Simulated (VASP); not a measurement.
# IrOs (P-6m2) in VASP: single point with r2SCAN

Aim: the single point of IrOs with r2SCAN.

All numbers are computed with VASP 6.6.1; they aren't measurements. Logs are shortened: lines on timing, memory, paths and dates and some standing lists are left out, and cuts for length are marked.

## (1) The cell of the first run

Symmetry: P-6m2, No. 187, hexagonal system. The conventional cell has a = 2.744 Å, b = 2.744 Å, c = 4.361 Å, α = 90.00°, β = 90.00°, γ = 120.00°. Os (site symmetry -6m2) has 6 Ir at 2.70 Å and 6 Os at 2.74 Å within 3.6 Å. Within 3.6 Å of Ir (site symmetry -6m2) lie 6 Os at 2.70 Å and 6 Ir at 2.74 Å.

## (2) Single point, r2SCAN

Contents of POSCAR:

```
IrOs
1.0
    2.7436214815      0.0000000000      0.0000000000
   -1.3718107407      2.3760459013      0.0000000000
    0.0000000000      0.0000000000      4.3608830100
Os Ir
1 1
Direct
    0.3333333300      0.6666666700      0.0000000000
    0.6666666700      0.3333333300      0.5000000000
```

Contents of INCAR.step1:

```
PREC     = Accurate       # precision mode
ENCUT    = 520            # plane-wave cutoff, eV
ISMEAR   = 0              # smearing method
SIGMA    = 0.1            # smearing width, eV
LREAL    = False          # projectors in reciprocal space
LASPH    = True           # aspherical terms in the spheres
NELM     = 100            # most SCF steps
NBANDS   = 16             # bands
GGA      = PE             # functional
ALGO     = Normal         # electronic algorithm
EDIFF    = 1E-4           # SCF threshold, eV
LWAVE    = True           # write WAVECAR
LCHARG   = False          # write CHGCAR
```

Contents of INCAR.step2:

```
PREC     = Accurate       # precision mode
ENCUT    = 520            # plane-wave cutoff, eV
EDIFF    = 1E-6           # SCF threshold, eV
ISMEAR   = 0              # smearing method
SIGMA    = 0.1            # smearing width, eV
LREAL    = False          # projectors in reciprocal space
LASPH    = True           # aspherical terms in the spheres
NELM     = 100            # most SCF steps
ALGO     = Normal         # electronic algorithm
ISIF     = 2              # what is computed and relaxed
LWAVE    = False          # write WAVECAR
LCHARG   = False          # write CHGCAR
METAGGA  = R2SCAN         # meta-GGA
LMIXTAU  = True         
NBANDS   = 16             # bands
ISTART   = 1
```

Contents of KPOINTS:

```
Automatic mesh
0
Gamma
  6 6 4
```

Potentials or basis: VASP PAW PBE potentials, release 64 (Os, Ir).

Command:

```console
$ cat potpaw_PBE.64/Os/POTCAR potpaw_PBE.64/Ir/POTCAR > POTCAR
$ cp INCAR.step1 INCAR
$ mpirun -np 1 vasp_std > vasp.out
$ cp INCAR.step2 INCAR
$ mpirun -np 1 vasp_std > vasp.out
```

OUTCAR:

```text
PREC = Accurate
   ENCUT = 520
   EDIFF = 1E-6
   ISMEAR = 0
   LREAL = False
   LASPH = True
   NELM = 100
   ISIF = 2
   METAGGA = R2SCAN
   ISTART = 1

 ion  position               nearest neighbor table
   1  0.333  0.667  0.000-   2 2.70   2 2.70   2 2.70   2 2.70   2 2.70   2 2.70
   2  0.667  0.333  0.500-   1 2.70   1 2.70   1 2.70   1 2.70   1 2.70   1 2.70

  LATTYP: Found a hexagonal cell.
 ALAT       =     2.7436214815
 C/A-ratio  =     1.5894623363

  Lattice vectors:

 A1 = (   2.7436214815,   0.0000000000,   0.0000000000)
 A2 = (  -1.3718107407,   2.3760459013,   0.0000000000)
 A3 = (   0.0000000000,   0.0000000000,   4.3608830100)

Analysis of symmetry for initial positions (statically):
=====================================================================
 Subroutine PRICEL returns:
 Original cell was already a primitive cell.

 Routine SETGRP: Setting up the symmetry group for a
 hexagonal supercell.

 Subroutine GETGRP returns: Found 12 space group operations
 (whereof 12 operations were pure point group operations)
 out of a pool of 24 trial point group operations.

The static configuration has the point symmetry D_3h.

Analysis of symmetry for dynamics (positions and initial velocities):
=====================================================================
 Subroutine PRICEL returns:
 Original cell was already a primitive cell.

 Routine SETGRP: Setting up the symmetry group for a
 hexagonal supercell.

 Subroutine GETGRP returns: Found 12 space group operations
 (whereof 12 operations were pure point group operations)
 out of a pool of 24 trial point group operations.

The dynamic configuration has the point symmetry D_3h.

 Subroutine INISYM returns: Found 12 space group operations
 (whereof 12 operations are pure point group operations),
 and found     1 'primitive' translations

----------------------------------------------------------------------------------------

                                     Primitive cell

  volume of cell :      28.4285

  direct lattice vectors                    reciprocal lattice vectors
     2.743621481  0.000000000  0.000000000     0.364481765  0.210433645  0.000000000
    -1.371810741  2.376045901  0.000000000     0.000000000  0.420867290  0.000000000
     0.000000000  0.000000000  4.360883010     0.000000000  0.000000000  0.229311357

  length of vectors
[... 76 lines left out ...]
   ENCUT  =  520.0 eV  38.22 Ry    6.18 a.u.   5.10  5.10  8.11*2*pi/ulx,y,z
   NELM   =    100;   NELMIN=  2; NELMDL=  0     # of ELM steps
   EDIFF  = 0.1E-05   stopping-criterion for ELM
   LREAL  =      F    real-space projection
   EDIFFG = 0.1E-04   stopping-criterion for IOM
   NSW    =      0    number of steps for IOM
   IBRION =     -1    ionic relax: 0-MD 1-quasi-New 2-CG
   NFREE  =      0    steps in history (QN), initial steepest desc. (CG)
   ISIF   =      2    stress and relaxation
   ISYM   =      2    0-nonsym 1-usesym 2-fastsym
   POTIM  = 0.5000    time-step for ionic-motion
   TEBEG  =    0.0;   TEEND  =   0.0 temperature during run
   PSTRESS=    0.0 pullay stress
   NELECT =      17.0000    total number of electrons
   NUPDOWN=      -1.0000    fix difference up-down
   EMIN   =  10.00;   EMAX   =-10.00  energy-range for DOS
   EFERMI =   0.00;   METHOD = LEGACY
   ISMEAR =     0;   SIGMA  =   0.10  broadening in eV -4-tet -1-fermi 0-gaus
   EFERMI_NEDOS =   21; number of points for ismear=-14 and -15
   IALGO  =     38    algorithm
   IMIX   =      4    mixing-type and parameters
     AMIX     =   0.40;   BMIX     =  1.00
     AMIX_MAG =   1.60;   BMIX_MAG =  1.00
  volume/ion in A,a.u.               =      14.21        95.92
  Fermi-wavevector in a.u.,A,eV,Ry     =   1.379240  2.606387 25.882420  1.902304
  Thomas-Fermi vector in A             =   2.504228
   LORBIT       =      0    0 simple, 1 ext, 2 COOP (PROOUT), +10 PAW based schemes
   METAGGA = R2SCAN    functional components
   LHFCALC =     F    Hartree Fock is set to
   AEXX    =    0.0000 exact exchange contribution
   IVDW    =     0    specifies the selected vdW correction
   LEPSILON=     F    determine dielectric tensor
   LRPA    =     F    only Hartree local field effects (RPA)
 non-spin polarized calculation
 Gauss-broadening in eV      SIGMA  =   0.10
  energy-cutoff  :      520.00
  volume of cell :       28.43
 maximum number of plane-waves:       780
   NGX = 11   NGY = 11   NGZ = 17

 number of electron      16.9999999 magnetization

 Free energy of the ion-electron system (eV)
  ---------------------------------------------------
  ext. energy  EPLUGINS =         0.00000000
  ---------------------------------------------------
  free energy    TOTEN  =      -105.18765323 eV

  energy without entropy =     -105.17529683  energy(sigma->0) =     -105.18147503

 E-fermi :   9.7977     XC(G=0): -15.3038

 val. band max:        9.7539988333   @ k =   0.3333   0.1667   0.0000
 cond. band min:       9.8763226820   @ k =   0.1667   0.1667   0.2500
 fundamental gap:      0.1223238486
 Fermi energy:         9.7977071146

 k-point     1 :       0.0000    0.0000    0.0000
  band No.  band energies     occupation
      1      -1.8344      2.00000
      2       1.3966      2.00000
      3       5.9564      2.00000
      4       5.9564      2.00000
      5       6.2028      2.00000
      6       6.9722      2.00000
[... 376 lines left out ...]
      3       4.2078      2.00000
      4       4.2916      2.00000
      5       5.4688      2.00000
      6       5.9056      2.00000
[... 8 lines left out ...]
     15      20.2749      0.00000
     16      20.8185      0.00000

------------------------ aborting loop because EDIFF is reached ----------------------------------------

  FORCE on cell =-STRESS in cart. coord.  units (eV):
  Direction    XX          YY          ZZ          XY          YZ          ZX
  --------------------------------------------------------------------------------------
  -------------------------------------------------------------------------------------
  Total       -0.3850172     -0.3850172      0.6071331     -0.0000000      0.0000000      0.0000000
  in kB      -21.6988784    -21.6988784     34.2169280     -0.0000000      0.0000000      0.0000000
  external PRESSURE =      -3.0602763 kB  Pullay stress =       0.0000000 kB

 VOLUME and BASIS-vectors are now :
 -----------------------------------------------------------------------------
  energy-cutoff  :      520.00
  volume of cell :       28.43
      direct lattice vectors                 reciprocal lattice vectors
     2.743621481  0.000000000  0.000000000     0.364481765  0.210433645  0.000000000
    -1.371810741  2.376045901  0.000000000     0.000000000  0.420867290  0.000000000
     0.000000000  0.000000000  4.360883010     0.000000000  0.000000000  0.229311357

 POSITION                                       TOTAL-FORCE (eV/Angst)
 -----------------------------------------------------------------------------------
     -0.00000      1.58403      0.00000        -0.000000     -0.000000      0.000000
      1.37181      0.79202      2.18044         0.000000      0.000000      0.000000
 -----------------------------------------------------------------------------------
    total drift:                               -0.000000      0.000000     -0.000000

  FREE ENERGIE OF THE ION-ELECTRON SYSTEM (eV)
  ---------------------------------------------------
  free  energy   TOTEN  =      -105.1876532344 eV

  energy  without entropy=     -105.1752968322  energy(sigma->0) =     -105.18147503
```

OSZICAR.step1:

```text
N       E                     dE             d eps       ncg     rms          rms(c)
DAV:   1     0.121896431841E+03    0.12190E+03   -0.74723E+03   672   0.100E+03
DAV:   2    -0.171028836924E+02   -0.13900E+03   -0.12400E+03   672   0.311E+02
DAV:   3    -0.211725347259E+02   -0.40697E+01   -0.39867E+01   920   0.543E+01
DAV:   4    -0.212070800821E+02   -0.34545E-01   -0.34538E-01   744   0.487E+00
DAV:   5    -0.212076691092E+02   -0.58903E-03   -0.58901E-03   928   0.628E-01    0.223E+01
DAV:   6    -0.201946727362E+02    0.10130E+01   -0.98232E-01   832   0.115E+01    0.950E+00
DAV:   7    -0.199767572962E+02    0.21792E+00   -0.52307E-01   920   0.698E+00    0.155E+00
DAV:   8    -0.199374133833E+02    0.39344E-01   -0.99564E-02   904   0.465E+00    0.122E+00
DAV:   9    -0.199322540729E+02    0.51593E-02   -0.56066E-03   784   0.736E-01    0.599E-01
DAV:  10    -0.199295100647E+02    0.27440E-02   -0.28995E-03   840   0.663E-01    0.111E-01
DAV:  11    -0.199294870239E+02    0.23041E-04   -0.30006E-05   488   0.669E-02
   1 F= -.19929487E+02 E0= -.19923122E+02  d E =-.127301E-01
```

It took 16 s on 1 thread of Intel Xeon 6975P-C (Granite Rapids), shared host; peak memory 0.15 GiB.

What came out:

```
Free energy            : -105.1877 eV
Pressure               : -0.3 GPa
Band gap on the k mesh : zero (an odd number of electrons rules out a gap without spin polarisation)
```

Stress tensor (GPa, compression positive):
```
-2.17  0.00  0.00
 0.00 -2.17  0.00
 0.00  0.00  3.42
```

Caveat: the k points lie up to 0.44 Å⁻¹ apart, too coarse for converged energies and pressures of a metal; the PAW data sets were made with another functional, which shifts forces and pressure a little; spin-orbit coupling is left out, which moves the levels of the heavy elements.
